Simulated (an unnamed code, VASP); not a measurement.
# CsO2: VASP beside the unnamed code

One calculation is typed for both programs; each brings its own data sets and cutoff. How far apart do they land?

Main program and level: unnamed code; plane waves, with VASP 6.6.1 beside it; single point at PBEsol.

## Step 1: Set-up

The structure is tetragonal, space group I4/mmm (No. 139). The conventional cell has a = 4.477 Å, b = 4.477 Å, c = 7.350 Å, α = 90.00°, β = 90.00°, γ = 90.00°. Cs has 10 O at 3.08 to 3.22 Å nearest. Nearest to O lie 1 O at 1.19 Å and 5 Cs at 3.08 to 3.22 Å. Farther neighbours and most contacts between anions are not listed.

Coordinates:

```cif
data_structure
_symmetry_space_group_name_H-M 'I4/mmm'
_symmetry_Int_Tables_number 139
_cell_length_a 4.4770
_cell_length_b 4.4770
_cell_length_c 7.3500
_cell_angle_alpha 90.000
_cell_angle_beta 90.000
_cell_angle_gamma 90.000
_cell_volume 147.32
loop_
_atom_site_label
_atom_site_type_symbol
_atom_site_symmetry_multiplicity
_atom_site_Wyckoff_symbol
_atom_site_fract_x
_atom_site_fract_y
_atom_site_fract_z
_atom_site_occupancy
Cs1 Cs 2 a 0.00000 0.00000 0.00000 1
O1 O 4 e 0.50000 0.50000 0.08110 1
```

## Step 2: VASP: single point, PBEsol

With cell and atoms fixed, the geometry can't cause a difference; cores, projectors, grids and the points listed under the comparison can.

Lines of VASP's logs that name or quote its potential files are left out.

Input file INCAR:

```
SYSTEM = CsO2
PREC = Accurate
ENCUT = 520
EDIFF = 1E-05
NELM = 100
ISMEAR = 0
SIGMA = 0.05
LREAL = .FALSE.
ALGO = Normal
GGA = PS
NBANDS = 16
LORBIT = 11
LWAVE = .FALSE.
LCHARG = .FALSE.
KPAR = 4
```

Input file POSCAR:

```
CsO2
1.0
   -2.2385000000      2.2385000000      3.6750000000
    2.2385000000     -2.2385000000      3.6750000000
    2.2385000000      2.2385000000     -3.6750000000
Cs O
1 2
Direct
    0.0000000000      0.0000000000      0.0000000000
    0.5811000000      0.5811000000      0.0000000000
    0.4189000000      0.4189000000      0.0000000000
```

Input file KPOINTS:

```
Automatic mesh
0
Gamma
8 8 8
0 0 0
```

The projector-augmented-wave data sets are Cs_sv and O (PBE family, release 64).

On the command line:

```console
$ mpirun -np 4 vasp_std
```

Numbers of over 12 decimals in the logs are rounded to 6 here.

The program printed:

```text
[banner, memory and clock lines left out]
running    4 mpi-ranks, on    1 nodes
 distrk:  each k-point on    1 cores,    4 groups
 distr:  one band on    1 cores,    1 groups

 POSCAR found type information on POSCAR CsO
 POSCAR found :  2 types and       3 ions
|                                                                             |
|               ----> ADVICE to this user running VASP <----                  |
|                                                                             |
|     You enforced a specific xc type in the INCAR file but a different       |
|     [... a line on the potential file left out ...]
|     I HOPE YOU KNOW WHAT YOU ARE DOING!                                     |
|                                                                             |

 LDA part: xc-table for (Slater+PW92), standard interpolation
 POSCAR, INCAR and KPOINTS ok, starting setup
 FFT: planning ... GRIDC
 FFT: planning ... GRID_SOFT
 FFT: planning ... GRID
 WAVECAR not read
 entering main loop
       N       E                     dE             d eps       ncg     rms          rms(c)
DAV:   1     0.130584669217E+03    0.13058E+03   -0.10143E+04  1888   0.113E+03
DAV:   2    -0.574430370466E+01   -0.13633E+03   -0.13324E+03  2512   0.236E+02
DAV:   3    -0.142818520968E+02   -0.85375E+01   -0.84875E+01  2176   0.656E+01
DAV:   4    -0.143500275259E+02   -0.68175E-01   -0.67834E-01  2560   0.634E+00
DAV:   5    -0.143506243561E+02   -0.59683E-03   -0.59680E-03  2216   0.579E-01    0.680E+00
DAV:   6    -0.132447673867E+02    0.11059E+01   -0.31738E+00  2312   0.128E+01    0.264E+00
DAV:   7    -0.131587746980E+02    0.85993E-01   -0.30739E-01  2216   0.448E+00    0.131E+00
DAV:   8    -0.131514850206E+02    0.72897E-02   -0.83483E-02  2384   0.230E+00    0.252E-01
DAV:   9    -0.131537001786E+02   -0.22152E-02   -0.24304E-02  2648   0.103E+00    0.221E-01
DAV:  10    -0.131530973735E+02    0.60281E-03   -0.10063E-02  2216   0.646E-01    0.631E-02
DAV:  11    -0.131530860293E+02    0.11344E-04   -0.63061E-04  2256   0.176E-01    0.241E-02
DAV:  12    -0.131530907963E+02   -0.47670E-05   -0.56835E-05  2584   0.556E-02
   1 F= -.13153091E+02 E0= -.13146385E+02  d E =-.134116E-01
```

Parts of OUTCAR (step 2):

```text
ion  position               nearest neighbor table
   1  0.000  0.000  0.000-
   2  0.581  0.581  0.000-   3 1.19
   3  0.419  0.419  0.000-   2 1.19

  LATTYP: Found a body centered tetragonal cell.
 ALAT       =     4.4770000000
 C/A-ratio  =     1.6417243690

 Subroutine GETGRP returns: Found 16 space group operations
 (whereof 16 operations were pure point group operations)

The static configuration has the point symmetry D_4h.

 Found     59 irreducible k-points:

   k-points           NKPTS =     59   k-points in BZ     NKDIM =     59   number of bands    NBANDS=     16

   dimension x,y,z NGX =    36 NGY =   36 NGZ =   36
   dimension x,y,z NGXF=    72 NGYF=   72 NGZF=   72

   ENCUT  =  520.0 eV  38.22 Ry    6.18 a.u.   9.02  9.02  9.02*2*pi/ulx,y,z

   NELECT =      21.0000    total number of electrons

 k-points in reciprocal lattice and weights: Automatic mesh
   0.00000000  0.00000000  0.00000000       0.002
   0.12500000  0.00000000  0.00000000       0.016
   0.25000000  0.00000000  0.00000000       0.016
   0.37500000  0.00000000 -0.00000000       0.016
   0.50000000  0.00000000  0.00000000       0.008
   0.12500000  0.12500000  0.00000000       0.016
   0.25000000  0.12500000 -0.00000000       0.031
   0.37500000  0.12500000  0.00000000       0.031
   0.50000000  0.12500000  0.00000000       0.031
[...]
-0.37500000 -0.37500000  0.37500000       0.004
   0.50000000  0.50000000  0.50000000       0.002

 average (electrostatic) potential at core
       1 -49.7214       2 -76.0893       3 -76.0893

 E-fermi :   1.3533

 k-point     1 :       0.0000    0.0000    0.0000
  band No.  band energies     occupation
    ...
      7      -6.4121      2.00000
      8      -5.4604      2.00000
      9      -5.4604      2.00000
     10       0.9959      2.00000
     11       0.9959      2.00000
     12       4.1175      0.00000
     13       5.4755      0.00000
     14       7.1382      0.00000
     15       7.6397      0.00000
     16       7.6397      0.00000

 k-point     2 :       0.1250    0.0000    0.0000
  band No.  band energies     occupation
    ...
      7      -6.1946      2.00000
      8      -5.5318      2.00000
      9      -5.5315      2.00000
     10       1.0232      2.00000
     11       1.0444      2.00000
     12       4.3473      0.00000
     13       5.6102      0.00000
     14       7.0603      0.00000
     15       7.3929      0.00000
     16       7.6534      0.00000

 k-point     3 :       0.2500    0.0000    0.0000
  band No.  band energies     occupation
    ...
      7      -5.9570      2.00000
      8      -5.7171      2.00000
      9      -5.6459      2.00000
     10       1.1039      2.00000
     11       1.1643      2.00000
     12       4.7434      0.00000
     13       6.0645      0.00000
     14       6.6717      0.00000
     15       7.6341      0.00000
     16       7.6668      0.00000

  Total       -0.7907123     -0.7907123     10.7405973      0.0000000      0.0000000      0.0000000
  in kB      -17.1987762    -17.1987762    233.6186351      0.0000000      0.0000000      0.0000000
  external PRESSURE =      66.4070275 kB  Pullay stress =       0.0000000 kB

  energy-cutoff  :      520.00
  volume of cell :       73.66
      direct lattice vectors                 reciprocal lattice vectors
    -2.238500000  2.238500000  3.675000000     0.000000000  0.223363860  0.136054422
     2.238500000 -2.238500000  3.675000000     0.223363860  0.000000000  0.136054422
     2.238500000  2.238500000 -3.675000000     0.223363860  0.223363860  0.000000000

 POSITION                                       TOTAL-FORCE (eV/Angst)
 -----------------------------------------------------------------------------------
      0.00000      0.00000      0.00000         0.000000      0.000000      0.000000
      0.00000      0.00000      4.27108        -0.000000     -0.000000     10.181453
      0.00000      0.00000      3.07892         0.000000      0.000000    -10.181453
 -----------------------------------------------------------------------------------
    total drift:                                0.000000      0.000000     -0.000000

  FREE ENERGIE OF THE ION-ELECTRON SYSTEM (eV)
  ---------------------------------------------------
  free  energy   TOTEN  =       -13.1530907963 eV

  energy  without entropy=      -13.1396792086  energy(sigma->0) =      -13.14638500

 total charge
# of ion       s       p       d       tot
------------------------------------------
    1        1.838   4.697   0.037   6.572
    2        1.584   3.471   0.000   5.056
    3        1.584   3.471   0.000   5.056
--------------------------------------------------
tot          5.006  11.640   0.037  16.683

[... 3 further parts left out ...]
```

The run has no spin, yet a partly filled p shell of the light anion may carry a moment.

## Step 3: unnamed code: single point, PBEsol

The unnamed code runs on its default PAW (the set named soft_2) files.

The same cell, functional, mesh and smearing now go to the unnamed code, which takes its cutoff from its data sets.

Input file input.yaml:

```yaml
crystal:
  lattice:
    - [-2.2385, 2.2385, 3.675]
    - [2.2385, -2.2385, 3.675]
    - [2.2385, 2.2385, -3.675]
  atoms:
    - { symbol: Cs, position: [0.0, 0.0, 0.0] }
    - { symbol: O, position: [0.5811, 0.5811, 0.0] }
    - { symbol: O, position: [0.4189, 0.4189, 0.0] }
hamiltonian:
  xc: pbesol
  pseudopotentials: { kind: paw }
kpoints:
  mp_grid: { grid: [8, 8, 8] }
scf:
  occupations: { method: gaussian, width: 0.05 }
  n_extra_bands: 4
output:
  forces: true
  stress: true
  eigenvalues: true
```

On the command line:

```console
$ dft run input.yaml --threads 2 --pin off --max-ram 4608MiB --backend cpu --events-out ev --progress --plain --runs-dir out
```

The program printed:

```text
scf.n_extra_bands = 4 over 11 filled bands (N_el = 21.0): the run solves 15 bands
Engine: dft, aarch64-unknown-linux-gnu
Pseudopotentials: kind: paw
Pseudopotential: Cs, paw, valence charge 9, recommended cutoff 420 eV (normal), Cs.paw
Pseudopotential: O, paw, valence charge 6, recommended cutoff 420 eV (normal), O.paw
Functional definition: PBEsol
  exchange = pbesol_x
  correlation = pbesol_c
Crystal: 3 atoms, lattice volume = 73.660 Å³
Basis set: ecut = 420 eV, 1461 PW (Γ), exchange–correlation on 72×72×72 points (8 copies of the dense FFT grid, shifted against one another)
Bands: 15, of which v1, the nominal top of the filled ones, is band 11 counted from 1 (10 counted from 0)
Symmetry: 16 space group operations
Space group: I4/mmm (ITA 139), of the structure as read, at distance tolerance 4.2e-5 Å
k-points: 59 of 512
Non-local potential: Cs, projectors of the file, l = 0: 3, l = 1: 2, l = 2: 2, l = 3: 2
Non-local potential: O, projectors of the file, l = 0: 2, l = 1: 2, l = 2: 1
PAW form: soft (Blöchl's): semilocal exchange-correlation on the pseudo side does not see the compensation charge
PAW frozen core: Cs, regenerated for the run's functional, and the local potential with it (the file was generated under x = pbe(κ = 0.804, μ = 0.219515), c = pbe(β = 0.066725))
PAW frozen core: O, regenerated for the run's functional, and the local potential with it (the file was generated under x = pbe(κ = 0.804, μ = 0.219515), c = pbe(β = 0.066725))
PAW one-centre angular grid: Cs, 194 points (default); XC on 64 Gauss nodes
PAW one-centre angular grid: O, 110 points (default); XC on 64 Gauss nodes
Initial density: superposition of atomic densities (neutral atoms: chi_scale 0, normalization atom), corrected by the library's trained network
Initial wavefunctions: pseudopotential atomic-orbital guess
Functional: x = pbesol(κ = 0.804, μ = 0.123457), c = pbesol(β = 0.046)
SCF iter   1: F=—  HF=-6704.385867 eV  |F-HF|=—  |Δ(HF+E_count)|=         —  Δρ=1.23e-2  dr2=1.26e-1  ethr=1.77e-3  ⟨swp⟩=6.4  Hψ=5534  notcnv=0
preconditioner: auto → LDOS  [metal: Δε(μ)=0.008 eV  Ē_g=11.784 eV  σ=0.050 eV  W_gap=0.09  n_scr=14 (ndim 8)  ℏωp=17.8 eV  f_vac=0.107  D(μ)=9.42/eV (n_scr^D=144)  β→1.0]
SCF iter   2: F=—  HF=-6704.354491 eV  |F-HF|=—  |Δ(HF+E_count)|=   3.14e-2  Δρ=5.11e-3  dr2=2.75e-2  ethr=6.01e-4  ⟨swp⟩=2.2  Hψ=1657  notcnv=0
SCF iter   3: F=—  HF=-6704.352876 eV  |F-HF|=—  |Δ(HF+E_count)|=   1.61e-3  Δρ=2.26e-3  dr2=4.33e-3  ethr=1.31e-4  ⟨swp⟩=2.4  Hψ=1341  notcnv=0
SCF iter   4: F=—  HF=-6704.352410 eV  |F-HF|=—  |Δ(HF+E_count)|=   4.66e-4  Δρ=1.48e-4  dr2=1.18e-5  ethr=2.06e-5  ⟨swp⟩=2.1  Hψ=1496  notcnv=0
SCF iter   5: F=—  HF=-6704.352427 eV  |F-HF|=—  |Δ(HF+E_count)|=   1.72e-5  Δρ=2.99e-5  dr2=7.94e-7  ethr=5.64e-8  ⟨swp⟩=2.1  Hψ=1518  notcnv=0
SCF iter   6: F=-6704.352427 eV  HF=-6704.352427 eV  |F-HF|=2.11e-8  |Δ(HF+E_count)|=   1.03e-7  Δρ=8.01e-6  dr2=4.82e-8  ethr=4.76e-10  ⟨swp⟩=7.5  Hψ=4776  notcnv=0
SCF 1 converged in 6 iterations: F = -6704.352427 eV  dr2 = 4.82e-8
  greatest PAW one-centre occupation: 0.924 electrons in one spin orbital (limit 2), on the Cs atom at site 0 (counted from 0), in its partial waves of l = 0
SCF converged after 6 iterations
Free energy (F): -6704.352427 eV
Harris-Foulkes:  -6704.352427 eV  (|F-HF|=2.11e-8)
Internal energy: -6704.339265 eV  (E = F + TS)
E sigma→0 (E₀):  -6704.345846 eV
Entropy (-TS):   -0.013163 eV (-4.388 meV/atom)
Fermi energy:    4.752084 eV
--- Per-component energies (eV) ---
  E_band       = -120.303793
  E_kinetic    = 492.613542
  E_local      = -1301.463582  (includes V_loc(G=0)·N_el)
  E_nonlocal   = 130.013885
  E_hartree    = 481.102825
  E_xc         = -316.692321
  E_vxc        = -310.710993  (∫ρ·V_xc dr)
  E_paw        = -5288.102991  (= ΣΔE_a)
  E_vpaw       = -92.975389  (= ΣTr[D̂ρ^β])
  E_aug_tail   = 0.004892  (compensation charges beyond the density's cutoff)
  E_ewald      = -902.030251
  E_core_change = 0.214736  (= ΣΔE_core)
  E_smearing   = -0.013163  (= −TS)
  E_closure    = -0.000000  (closes the sum)
  Σ components = -6704.352427   (vs F -6704.352427, Δ=0.00e0)
--- Forces (eV/Å), atoms counted from 1 ---
  atom   1  Cs     0.00000000     0.00000000     0.00000000
  atom   2  O     -0.00000000    -0.00000000     8.58547652
  atom   3  O      0.00000000     0.00000000    -8.58547652
  max |Σ_I F_I| component: 1.78e-15 eV/Å
--- Stress (GPa, compression-positive) ---
       -1.714828       0.000000       0.000000
        0.000000      -1.714828       0.000000
        0.000000       0.000000      19.331786
  P = ⅓ Tr σ = 5.3007 GPa (53.007 kbar)
--- Band table (eV; the first three rows and the last of 59) ---
  k-point 0: bands = [... 7 lower, -2.0575, -2.0575, 4.4007, 4.4007, 7.5139, 8.8875, 10.5408, 11.0369]
  k-point 1: bands = [... 7 lower, -2.3599, -2.0265, 4.3268, 4.5212, 7.9126, 9.2918, 10.4594, 10.7433]
  k-point 2: bands = [... 7 lower, -2.5440, -1.9499, 4.1522, 4.7366, 8.8049, 9.8524, 10.4125, 10.9928]
  k-point 58: bands = [... 7 lower, -1.9103, -1.9103, 4.8888, 4.8888, 7.6494, 9.2494, 10.3177, 12.0050]
```

The job ended after 4 s (2 threads of Arm Neoverse N1, shared host; peak memory 0.35 GiB; 7.4 s of CPU time).

In the SCF lines HF is the Harris–Foulkes energy and dr2 the Hartree energy of the density residual, in eV; the loop may stop once dr2 is under the threshold and the program's other checks hold. Hψ counts applications of the Hamiltonian.

The run ends at a pressure of 5.30 GPa, with forces up to 8.6 eV/Å.

## Step 4: Side by side

Known differences besides the potentials themselves: the cutoff is 420 eV in the unnamed code and 520 eV in VASP; the unnamed code makes its cores anew for this functional, VASP keeps those of its PBE data sets; VASP leaves aspherical gradient terms in its spheres out (LASPH is not set), the unnamed code keeps them. Total energies have different zeros and are not compared.

The two programs side by side:

```tsv
quantity	unnamed code	VASP	difference
pressure (GPa)	5.30	6.64	-1.34
pressure without the unnamed code's Pulay correction (GPa)	4.91	6.64	-1.73
```

Forces (eV/Å; atoms numbered as in POSCAR):

```tsv
atom	unnamed code x, y, z	VASP x, y, z
Cs1	0.000, 0.000, 0.000	0.000, 0.000, 0.000
O2	0.000, 0.000, 8.585	0.000, 0.000, 10.181
O3	0.000, 0.000, -8.585	0.000, 0.000, -10.181
```

The forces differ by 752 meV/Å r.m.s., which is 15.7 % of the r.m.s. force of 4.80 eV/Å (both taken over all components). The unnamed code's pressure holds a Pulay correction of 0.39 GPa; VASP's holds none.

## Step 5: Other set-ups

Further runs change the set-up of one program: the unnamed code's method, potentials or start, or VASP's data sets, cutoff or form of LDA. The table gives the unnamed code less VASP for each quantity, since a change that brings one quantity closer may part another.

```tsv
run	r.m.s. force difference (meV/Å)	pressure (GPa)	pressure without the unnamed code's Pulay correction (GPa)
as above	752	-1.3	-1.7
cores kept as stored	715	-1.3	-1.6
The unnamed code's larger PAW set (cutoff 900 eV)	638	-1.1	
norm-conserving potentials (cutoff 1143 eV)	811	-1.5
```

Wall times of the further runs, in the table's order: the unnamed code 5.2 s, the unnamed code 18 s and the unnamed code 18 s, on 2 threads of Arm Neoverse N1, shared host.

## Step 6: Results

* r.m.s. force difference (single point, PBEsol): 16 % of the r.m.s. force
* difference in pressure (single point, PBEsol): -1.3 GPa

The r.m.s. force difference is 16 % of the r.m.s. force (single point, PBEsol), beyond the 3 % picked in this series as the mark of a large difference. By the marks of this series, far apart in the single point, PBEsol pair: the r.m.s. force difference, 16 % of the r.m.s. force and the difference in pressure, -1.3 GPa. For single point, PBEsol, no further run moves any of the tabulated differences by more than a quarter of its size. 1 further run of this series is not shown here. How closely two codes agree says nothing of how well the functional describes the real material.

[Lines on the potential files, build, host, timing and source positions are cut from VASP's logs without a mark.]

[Logs are printed without paths, hosts, clocks, repeated set-up lines and the standing remarks that a program may print on its own settings, such as how far it seeks lower states.]

[Hosts, paths, dates, database ids (printed as entryN), source tags and the programs' standing remarks are cut or masked in the printed files.]
